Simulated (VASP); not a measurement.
# VASP on FeC2S2N2: levels and jobs varied, part 2 of 3

How do the results for FeC2S2N2 move with the method? The start is a cell from a database of measured crystal structures.

VASP 6.6.1, plane waves and PAW; the level of theory is named at each step.

Still holding for the runs below: The cell holds one magnetic atom, so no antiferromagnetic order fits into it.

So far, pressure (GPa): step 2 (reference run) -0.946.

### Step 3. Self-consistent run (r2SCAN + rVV10, through ASE)

This step: r2SCAN with rVV10, spin-polarised from a ferromagnetic start (one magnetic atom a cell); plane waves and PAW (Fe, S, N, C) (VASP 6.6.1).

A single point gives energy, forces and stress at these settings. r2SCAN adds the kinetic-energy density, costs more than a GGA and is run with LASPH. LUSE_VDW switches on a nonlocal correlation term for dispersion.

Contents of run.py:

```python
import numpy as np
from ase.calculators.vasp import Vasp
from ase.io import read
from ase.dft.bandgap import bandgap

atoms = read('FeC2S2N2.cif')

calc = Vasp(
    xc='r2scan',
    pp='PBE',
    prec='Accurate',
    encut=520,
    ediff=1e-06,
    nelm=100,
    ismear=-1,
    sigma=0.1,
    lreal=False,
    algo='Normal',
    luse_vdw=True,
    bparam=11.95,
    cparam=0.0093,
    lasph=True,
    nbands=29,
    ispin=2,
    lmaxmix=4,
    lorbit=11,
    lwave=False,
    lcharg=False,
    kpar=2,
    isif=2,
    pp_version='64',
    setups={'Fe': '', 'S': '', 'N': '', 'C': ''},
    kpts=(6, 6, 4),
    gamma=True,
    txt='vasp.out',
    custom={'IVDW_NL': '2'},
    magmom=[3.43, 0.0, 0.0, 0.0, 0.0, 0.0, 0.0],
)
atoms.calc = calc

print("energy (eV):", round(atoms.get_potential_energy(), 6))
print("Fermi level (eV):", round(calc.get_fermi_level(), 4))
print("forces (eV/A):")
print(np.round(atoms.get_forces(), 4))
print("stress (GPa, Voigt, tension positive):", np.round(atoms.get_stress() * 160.21766, 3))
print("magnetic moment (muB):", round(atoms.get_magnetic_moment(), 3))
gap, p1, p2 = bandgap(calc, direct=False)
print("gap on the mesh (eV):", round(gap, 4))
```

Contents of FeC2S2N2.cif:

```cif
data_FeC2S2N2
_cell_length_a 5.63470194
_cell_length_b 5.63470194
_cell_length_c 6.16800000
_cell_angle_alpha 104.16637359
_cell_angle_beta 104.16637359
_cell_angle_gamma 38.78643898
_space_group_name_H-M_alt 'P1'
_space_group_name_Hall 'P 1'
_space_group_IT_number 1
loop_
_space_group_symop_operation_xyz
'x,y,z'
loop_
_atom_site_label
_atom_site_type_symbol
_atom_site_symmetry_multiplicity
_atom_site_Wyckoff_symbol
_atom_site_fract_x
_atom_site_fract_y
_atom_site_fract_z
_atom_site_occupancy
Fe1 Fe 1 a 0.0000000000 0.0000000000 0.0000000000 1
S1 S 1 a 0.3897000000 0.3897000000 0.7332000000 1
S2 S 1 a 0.6103000000 0.6103000000 0.2668000000 1
N1 N 1 a 0.1403700000 0.1403700000 0.8234200000 1
N2 N 1 a 0.8596300000 0.8596300000 0.1765800000 1
C1 C 1 a 0.2413900000 0.2413900000 0.7780000000 1
C2 C 1 a 0.7586100000 0.7586100000 0.2220000000 1
```

The projector-augmented-wave data sets are Fe, S, N and C (PBE family, release 64).

Started as:

```console
> export ASE_VASP_COMMAND="mpirun -np 2 vasp_std"
> python run.py
```

Numbers of over 12 decimals in the logs are rounded to 6 here.

What it wrote:

```text
energy (eV): -66.710239
Fermi level (eV): 2.3367
forces (eV/A):
[[-0.     -0.      0.    ]
 [-0.9051 -0.3186 -0.0347]
 [ 0.9051  0.3186  0.0347]
 [ 0.4081  0.1437 -0.0696]
 [-0.4081 -0.1437  0.0696]
 [ 0.1486  0.0523  0.291 ]
 [-0.1486 -0.0523 -0.291 ]]
stress (GPa, Voigt, tension positive): [ 7.051  1.833  1.043 -0.727 -2.066  2.097]
magnetic moment (muB): 4.0
gap on the mesh (eV): 0.339
```

Run time: 21 min. Hardware: 2 MPI ranks of AMD EPYC 7R43, shared host; peak memory 1.6 GiB; 42 min of CPU time.

The INCAR that ASE wrote:

```
ENCUT = 520.000000
SIGMA = 0.100000
BPARAM = 11.950000
CPARAM = 0.009300
EDIFF = 1.00e-06
ALGO = Normal
METAGGA = R2SCAN
PREC = Accurate
ISIF = 2
ISMEAR = -1
ISPIN = 2
KPAR = 2
LMAXMIX = 4
LORBIT = 11
NBANDS = 29
NELM = 100
MAGMOM = 1*3.4300 6*0.0000
LASPH = .TRUE.
LCHARG = .FALSE.
LUSE_VDW = .TRUE.
LWAVE = .FALSE.
LREAL = .FALSE.
IVDW_NL = 2  # <Custom ASE key>
```

ASE turned this into the KPOINTS:

```
KPOINTS created by Atomic Simulation Environment
0
Gamma
6 6 4
0 0 0
```

VASP's own log, vasp.out:

```text
[banner, memory and clock lines left out]
running    2 mpi-ranks, on    1 nodes
 distrk:  each k-point on    1 cores,    2 groups
 distr:  one band on    1 cores,    1 groups

 POSCAR found type information on POSCAR FeS N C
 POSCAR found :  4 types and       7 ions
|                                                                             |
|               ----> ADVICE to this user running VASP <----                  |
|                                                                             |
|     You have switched on vdW-DFT.                                           |
|     This routine was written and supplied by Jiri Klimes. We recommend      |
|     that you carefully read and cite the following publications:            |
|       J. Klimes, D.R. Bowler, A. Michelides                                 |
|          J. Phys.: Cond Matt. 22 022201 (2010)                              |
|       J. Klimes, D.R. Bowler, A. Michelides                                 |
|          Phys. Rev. B. 83, 195131 (2011)                                    |
|     and references therein.                                                 |
|                                                                             |

|                                                                             |
|               ----> ADVICE to this user running VASP <----                  |
|                                                                             |
|     You enforced a specific xc type in the INCAR file but a different       |
|     [... a line on the potential file left out ...]
|     I HOPE YOU KNOW WHAT YOU ARE DOING!                                     |
|                                                                             |

 LDA part: xc-table for (None), standard interpolation
 POSCAR, INCAR and KPOINTS ok, starting setup
 FFT: planning ... GRIDC
 FFT: planning ... GRID_SOFT
 FFT: planning ... GRID
 WAVECAR not read
 entering main loop
       N       E                     dE             d eps       ncg     rms          rms(c)
Total rVV10 correction in eV:      0.9555607    41.0105341
Total rVV10 correction in eV:      0.9555607    41.0105341
DAV:   1     0.269122946851E+03    0.26912E+03   -0.16819E+04  5452   0.121E+03
DAV:   2    -0.446560924388E+02   -0.31378E+03   -0.29510E+03  6125   0.293E+02
DAV:   3    -0.814960081716E+02   -0.36840E+02   -0.35935E+02  7219   0.114E+02
DAV:   4    -0.828849556713E+02   -0.13889E+01   -0.13662E+01  6669   0.249E+01
DAV:   5    -0.829369410792E+02   -0.51985E-01   -0.51896E-01  7128   0.457E+00    0.281E+01
Total rVV10 correction in eV:      0.9859495    41.0105342
Total rVV10 correction in eV:      0.9859495    41.0105342
DAV:   6    -0.855731890041E+02   -0.26362E+01   -0.16463E+02  7493   0.107E+02    0.674E+01
Total rVV10 correction in eV:      0.9931900    41.0105345
Total rVV10 correction in eV:      0.9931900    41.0105345
DAV:   7    -0.658028546926E+02    0.19770E+02   -0.37157E+01  6663   0.116E+02    0.160E+01
Total rVV10 correction in eV:      1.0071529    41.0105343
Total rVV10 correction in eV:      1.0071529    41.0105343
DAV:   8    -0.667160835827E+02   -0.91323E+00   -0.41862E+00  7553   0.134E+01    0.999E+00
Total rVV10 correction in eV:      1.0258240    41.0105342
Total rVV10 correction in eV:      1.0258240    41.0105342
DAV:   9    -0.666244588361E+02    0.91625E-01   -0.72449E-01  8322   0.747E+00    0.554E+00
Total rVV10 correction in eV:      1.0396459    41.0105342
Total rVV10 correction in eV:      1.0396459    41.0105342
DAV:  10    -0.667625954354E+02   -0.13814E+00   -0.52371E-01  8179   0.682E+00    0.311E+00
Total rVV10 correction in eV:      1.0404217    41.0105342
Total rVV10 correction in eV:      1.0404217    41.0105342
DAV:  11    -0.667163576424E+02    0.46238E-01   -0.80651E-02  7481   0.428E+00    0.148E+00
Total rVV10 correction in eV:      1.0406674    41.0105342
Total rVV10 correction in eV:      1.0406674    41.0105342
DAV:  12    -0.667189354018E+02   -0.25778E-02   -0.33953E-02  8149   0.214E+00    0.475E-01
Total rVV10 correction in eV:      1.0413728    41.0105342
Total rVV10 correction in eV:      1.0413728    41.0105342
DAV:  13    -0.667200834959E+02   -0.11481E-02   -0.12103E-02  8475   0.124E+00    0.266E-01
Total rVV10 correction in eV:      1.0423589    41.0105342
Total rVV10 correction in eV:      1.0423589    41.0105342
DAV:  14    -0.667203986006E+02   -0.31510E-03   -0.15921E-03  8461   0.393E-01    0.129E-01
Total rVV10 correction in eV:      1.0428785    41.0105342
Total rVV10 correction in eV:      1.0428785    41.0105342
DAV:  15    -0.667205473045E+02   -0.14870E-03   -0.28975E-04  8026   0.176E-01    0.587E-02
Total rVV10 correction in eV:      1.0428846    41.0105342
Total rVV10 correction in eV:      1.0428846    41.0105342
DAV:  16    -0.667205398312E+02    0.74732E-05   -0.27693E-05  7601   0.466E-02    0.229E-02
Total rVV10 correction in eV:      1.0429208    41.0105342
Total rVV10 correction in eV:      1.0429208    41.0105342
DAV:  17    -0.667205404077E+02   -0.57646E-06   -0.16880E-05  8141   0.349E-02    0.114E-02
Total rVV10 correction in eV:      1.0429636    41.0105342
Total rVV10 correction in eV:      1.0429636    41.0105342
DAV:  18    -0.667205436823E+02   -0.32746E-05   -0.62233E-06  4553   0.175E-02    0.504E-03
Total rVV10 correction in eV:      1.0429795    41.0105342
Total rVV10 correction in eV:      1.0429795    41.0105342
DAV:  19    -0.667205441910E+02   -0.50873E-06   -0.14589E-06  3072   0.914E-03
Total rVV10 correction in eV:      1.0429814    41.0105342
Total rVV10 correction in eV:      1.0429814    41.0105342
Total rVV10 correction in eV:      1.0429884    41.0105342
Total rVV10 correction in eV:      1.0429884    41.0105342
   1 F= -.66720544E+02 E0= -.66710239E+02  d E =-.206110E-01  mag=     4.0001
```

From OUTCAR (step 3):

```text
  LATTYP: Found a base centered monoclinic cell.
 ALAT       =    10.6299999922
 B/A-ratio  =     0.3520225776
 C/A-ratio  =     0.5802445912
 COS(beta)  =    -0.2594596143

The static configuration has the point symmetry C_2h.

 Found     47 irreducible k-points:

   k-points           NKPTS =     47   k-points in BZ     NKDIM =     47   number of bands    NBANDS=     29

   NELECT =      38.0000    total number of electrons

 E-fermi :   2.3367

 spin component 1
 k-point     1 :       0.0000    0.0000    0.0000
  band No.  band energies     occupation
    ...
     17      -0.5237      1.00000
     18      -0.5143      1.00000
     19      -0.3754      1.00000
     20       1.1019      1.00000
     21       1.2158      0.99999
     22       4.8843      0.00000
     23       5.2486      0.00000
     24       6.0534      0.00000
     25       6.8419      0.00000
     26       6.9733      0.00000
    ...

 k-point     2 :       0.1667   -0.0000    0.0000
  band No.  band energies     occupation
    ...
     17      -0.8264      1.00000
     18      -0.6495      1.00000
     19      -0.0001      1.00000
     20       0.9134      1.00000
     21       1.1307      0.99999
     22       5.1487      0.00000
     23       5.4682      0.00000
     24       6.1395      0.00000
     25       6.7702      0.00000
     26       6.9080      0.00000
    ...

 k-point     3 :       0.3333   -0.0000    0.0000
  band No.  band energies     occupation
    ...
     17      -1.1985      1.00000
     18      -0.8120      1.00000
     19      -0.0656      1.00000
     20       0.7099      1.00000
     21       1.0299      1.00000
     22       5.4921      0.00000
     23       5.5956      0.00000
     24       5.8846      0.00000
     25       6.2803      0.00000
     26       7.2387      0.00000
    ...

 k-point     4 :       0.5000    0.0000    0.0000
  band No.  band energies     occupation
    ...
     17      -1.4435      1.00000
     18      -0.6778      1.00000
     19      -0.5704      1.00000
     20       0.6473      1.00000
     21       1.0664      1.00000
     22       5.4071      0.00000
     23       5.4391      0.00000
     24       5.9064      0.00000
     25       6.3036      0.00000
     26       7.3819      0.00000
    ...

  Total       -5.2141740     -1.3550513     -0.7715363     -1.5506554      0.5375154      1.5280390
  in kB      -70.5144601    -18.3251860    -10.4339574    -20.9704600      7.2691488     20.6646047
  external PRESSURE =     -33.0912012 kB  Pullay stress =       0.0000000 kB

  energy-cutoff  :      520.00
  volume of cell :      118.47
      direct lattice vectors                 reciprocal lattice vectors
     5.634701940  0.000000000  0.000000000     0.177471677 -0.220837263  0.025273769
     4.392172688  3.529686251  0.000000000     0.000000000  0.283311300  0.025273769
    -1.509546355 -0.531394399  5.956770417     0.000000000  0.000000000  0.167876203

 POSITION                                       TOTAL-FORCE (eV/Angst)
 -----------------------------------------------------------------------------------
      0.00000      0.00000      0.00000        -0.000000     -0.000000      0.000000
      2.80067      0.98590      4.36750        -0.905088     -0.318611     -0.034747
      5.71665      2.01239      1.58927         0.905088      0.318611      0.034747
      0.16448      0.05790      4.90492         0.408109      0.143664     -0.069587
      8.35285      2.94039      1.05185        -0.408109     -0.143664      0.069587
      1.24596      0.43861      4.63437         0.148611      0.052314      0.291019
      7.27137      2.55969      1.32240        -0.148611     -0.052314     -0.291019
 -----------------------------------------------------------------------------------
    total drift:                               -0.000000     -0.000000     -0.000000

  FREE ENERGIE OF THE ION-ELECTRON SYSTEM (eV)
  ---------------------------------------------------
  free  energy   TOTEN  =       -66.7205441910 eV

  energy  without entropy=      -66.6999332046  energy(sigma->0) =      -66.71023870

 total charge
# of ion       s       p       d       tot
------------------------------------------
    1        0.297   0.373   6.007   6.678
    2        1.336   2.396   0.000   3.731
    3        1.336   2.396   0.000   3.731
    4        1.301   2.585   0.000   3.886
    5        1.301   2.585   0.000   3.886
    6        0.925   1.697   0.000   2.622
    7        0.925   1.697   0.000   2.622
--------------------------------------------------
tot          7.421  13.729   6.007  27.156

 magnetization (x)
# of ion       s       p       d       tot
------------------------------------------
    1        0.026   0.017   3.501   3.543
    2        0.012   0.078   0.000   0.089
    3        0.012   0.078   0.000   0.089
    4        0.011   0.052   0.000   0.062
    5        0.011   0.052   0.000   0.062
    6        0.001  -0.011   0.000  -0.010
    7        0.001  -0.011   0.000  -0.010
--------------------------------------------------
tot          0.072   0.254   3.501   3.827

[... 4 parts as in an earlier step ...]

[... 10 further parts left out ...]
```

The gap is read on the k-mesh alone, so it is an upper bound where the band edges lie off the mesh. The PAW data sets were made with PBE, which is usual practice but a small mismatch for other functionals. At this level the cell is under a tension of 3.3 GPa, so at these settings it is away from equilibrium.

Numbers from this step:

```yaml
scf_cycles: 19
bands: 29
irreducible_k_points: 47
free_energy_toten: -66.7205 eV
energy_at_zero_smearing: -66.7102 eV
fermi_energy: 2.337 eV
pressure: -3.309 GPa
metallic: no
valence_top_at_k: 0.1667, 0.1667, 0.25
conduction_bottom_at_k: 0.5, 0.5, 0
least_direct_gap_at_k: 0.1667, 0.1667, 0.25
gap_on_the_k_mesh: 0.3390 eV
least_direct_gap_on_the_k_mesh: 0.3774 eV
```

Spin moment in the PAW sphere by atom:

| atom | spin moment in the PAW sphere (μB) |
| --- | --- |
| Fe1 | 3.54 |
| S2 | 0.09 |
| S3 | 0.09 |
| N4 | 0.06 |
| N5 | 0.06 |
| C6 | -0.01 |
| C7 | -0.01 |

Force by atom:

| atom | x (eV/Å) | y (eV/Å) | z (eV/Å) | size |
| --- | --- | --- | --- | --- |
| Fe1 | 0.000 | 0.000 | 0.000 | 0.000 |
| S2 | -0.905 | -0.319 | -0.035 | 0.960 |
| S3 | 0.905 | 0.319 | 0.035 | 0.960 |
| N4 | 0.408 | 0.144 | -0.070 | 0.438 |
| N5 | -0.408 | -0.144 | 0.070 | 0.438 |
| C6 | 0.149 | 0.052 | 0.291 | 0.331 |
| C7 | -0.149 | -0.052 | -0.291 | 0.331 |

The pressure is -3.31 GPa and the largest force 0.960 eV/Å, so the cell is not at a minimum at these settings.

### Step 4. Relaxing cell and atoms (PBE + TS + U, through ASE), changed input

This step: PBE with TS, DFT+U (Fe d 6 eV), spin-polarised from a ferromagnetic start (one magnetic atom a cell); plane waves and PAW (Fe_pv, S, N, C) (VASP 6.6.1).

Properties are meant for the cell that this level of theory prefers, so cell and atoms are relaxed first (ISIF = 3); a positive EDIFFG stops the search on the change of energy, not on forces. A dispersion term adds the long-range attraction that semilocal functionals lack. The Tkatchenko-Scheffler scheme scales free-atom polarisabilities by Hirshfeld volumes. A Hubbard U penalises fractional filling of the localised shell, which semilocal functionals favour. Some settings are moved from the usual, to see what they do.

Contents of run.py:

```python
import numpy as np
from ase.calculators.vasp import Vasp
from ase.io import read

atoms = read('FeC2S2N2.cif')

calc = Vasp(
    xc='pbe',
    pp='PBE',
    prec='Accurate',
    encut=520,
    ediff=1e-06,
    nelm=100,
    ismear=-1,
    sigma=0.05,
    lreal=False,
    algo='Normal',
    ivdw=20,
    nbands=32,
    ispin=2,
    ldau=True,
    ldautype=2,
    ldaul=[2, -1, -1, -1],
    ldauu=[6.0, 0.0, 0.0, 0.0],
    ldauj=[0.0, 0.0, 0.0, 0.0],
    ldauprint=1,
    lasph=True,
    lmaxmix=4,
    lorbit=11,
    lwave=False,
    lcharg=False,
    kpar=2,
    ibrion=2,
    nsw=60,
    isif=3,
    ediffg=0.001,
    pp_version='64',
    setups={'Fe': '_pv', 'S': '', 'N': '', 'C': ''},
    kpts=(5, 5, 3),
    gamma=True,
    txt='vasp.out',
    magmom=[3.0, 0.0, 0.0, 0.0, 0.0, 0.0, 0.0],
)
atoms.calc = calc

print("energy (eV):", round(atoms.get_potential_energy(), 6))
print("Fermi level (eV):", round(calc.get_fermi_level(), 4))
print("forces (eV/A):")
print(np.round(atoms.get_forces(), 4))
print("stress (GPa, Voigt, tension positive):", np.round(atoms.get_stress() * 160.21766, 3))
print("magnetic moment (muB):", round(atoms.get_magnetic_moment(), 3))
print("cell (A, degrees):", np.round(atoms.cell.cellpar(), 4))
print("volume (A^3):", round(atoms.get_volume(), 4))
print("positions:")
print(np.round(atoms.get_scaled_positions(), 5))
```

FeC2S2N2.cif is that of step 3.

Potentials, in the order of the species: Fe_pv, S, N and C (PBE family, release 64).

What it wrote:

```text
energy (eV): -49.002337
Fermi level (eV): 2.2826
forces (eV/A):
[[-0.     -0.      0.    ]
 [ 0.0528  0.0186 -0.0457]
 [-0.0528 -0.0186  0.0457]
 [-0.152  -0.0535  0.0912]
 [ 0.152   0.0535 -0.0912]
 [-0.0179 -0.0063  0.0017]
 [ 0.0179  0.0063 -0.0017]]
stress (GPa, Voigt, tension positive): [-0.325 -0.087  0.068 -0.105 -0.299 -0.096]
magnetic moment (muB): 4.0
cell (A, degrees): [  5.6709   5.6709   6.2635 103.3816 103.3816  39.2712]
volume (A^3): 123.5927
positions:
[[0.      0.      0.     ]
 [0.38575 0.38575 0.72674]
 [0.61425 0.61425 0.27326]
 [0.14106 0.14106 0.8201 ]
 [0.85894 0.85894 0.1799 ]
 [0.24311 0.24311 0.78075]
 [0.75689 0.75689 0.21925]]
```

Wall time 16 min (2 MPI ranks); peak memory 0.84 GiB.

The INCAR that ASE wrote:

```
ENCUT = 520.000000
SIGMA = 0.050000
EDIFF = 1.00e-06
EDIFFG = 1.00e-03
ALGO = Normal
GGA = PE
PREC = Accurate
IBRION = 2
ISIF = 3
ISMEAR = -1
ISPIN = 2
KPAR = 2
LDAUPRINT = 1
LDAUTYPE = 2
LMAXMIX = 4
LORBIT = 11
NBANDS = 32
NELM = 100
NSW = 60
IVDW = 20
LDAUL = 2 -1 -1 -1
MAGMOM = 1*3.0000 6*0.0000
LDAUU = 6.0 0.0 0.0 0.0
LDAUJ = 0.0 0.0 0.0 0.0
LASPH = .TRUE.
LCHARG = .FALSE.
LDAU = .TRUE.
LWAVE = .FALSE.
LREAL = .FALSE.
```

ASE turned this into the KPOINTS:

```
KPOINTS created by Atomic Simulation Environment
0
Gamma
5 5 3
0 0 0
```

(Part 2 of 3 ends here.)

[Lines on the potential files, build, host, timing and source positions are cut from VASP's logs without a mark.]

[Logs are printed without paths, hosts, clocks, repeated set-up lines and the standing remarks that a program may print on its own settings, such as how far it seeks lower states.]

[Hosts, paths, dates, database ids (printed as entryN), source tags and the programs' standing remarks are cut or masked in the printed files.]

[A measured line is paired with the nearest computed mode of its activity, which favours agreement.]

[In band tables of VASP the shares of atoms and orbitals are scaled to a sum of 1 inside the atoms' spheres.]
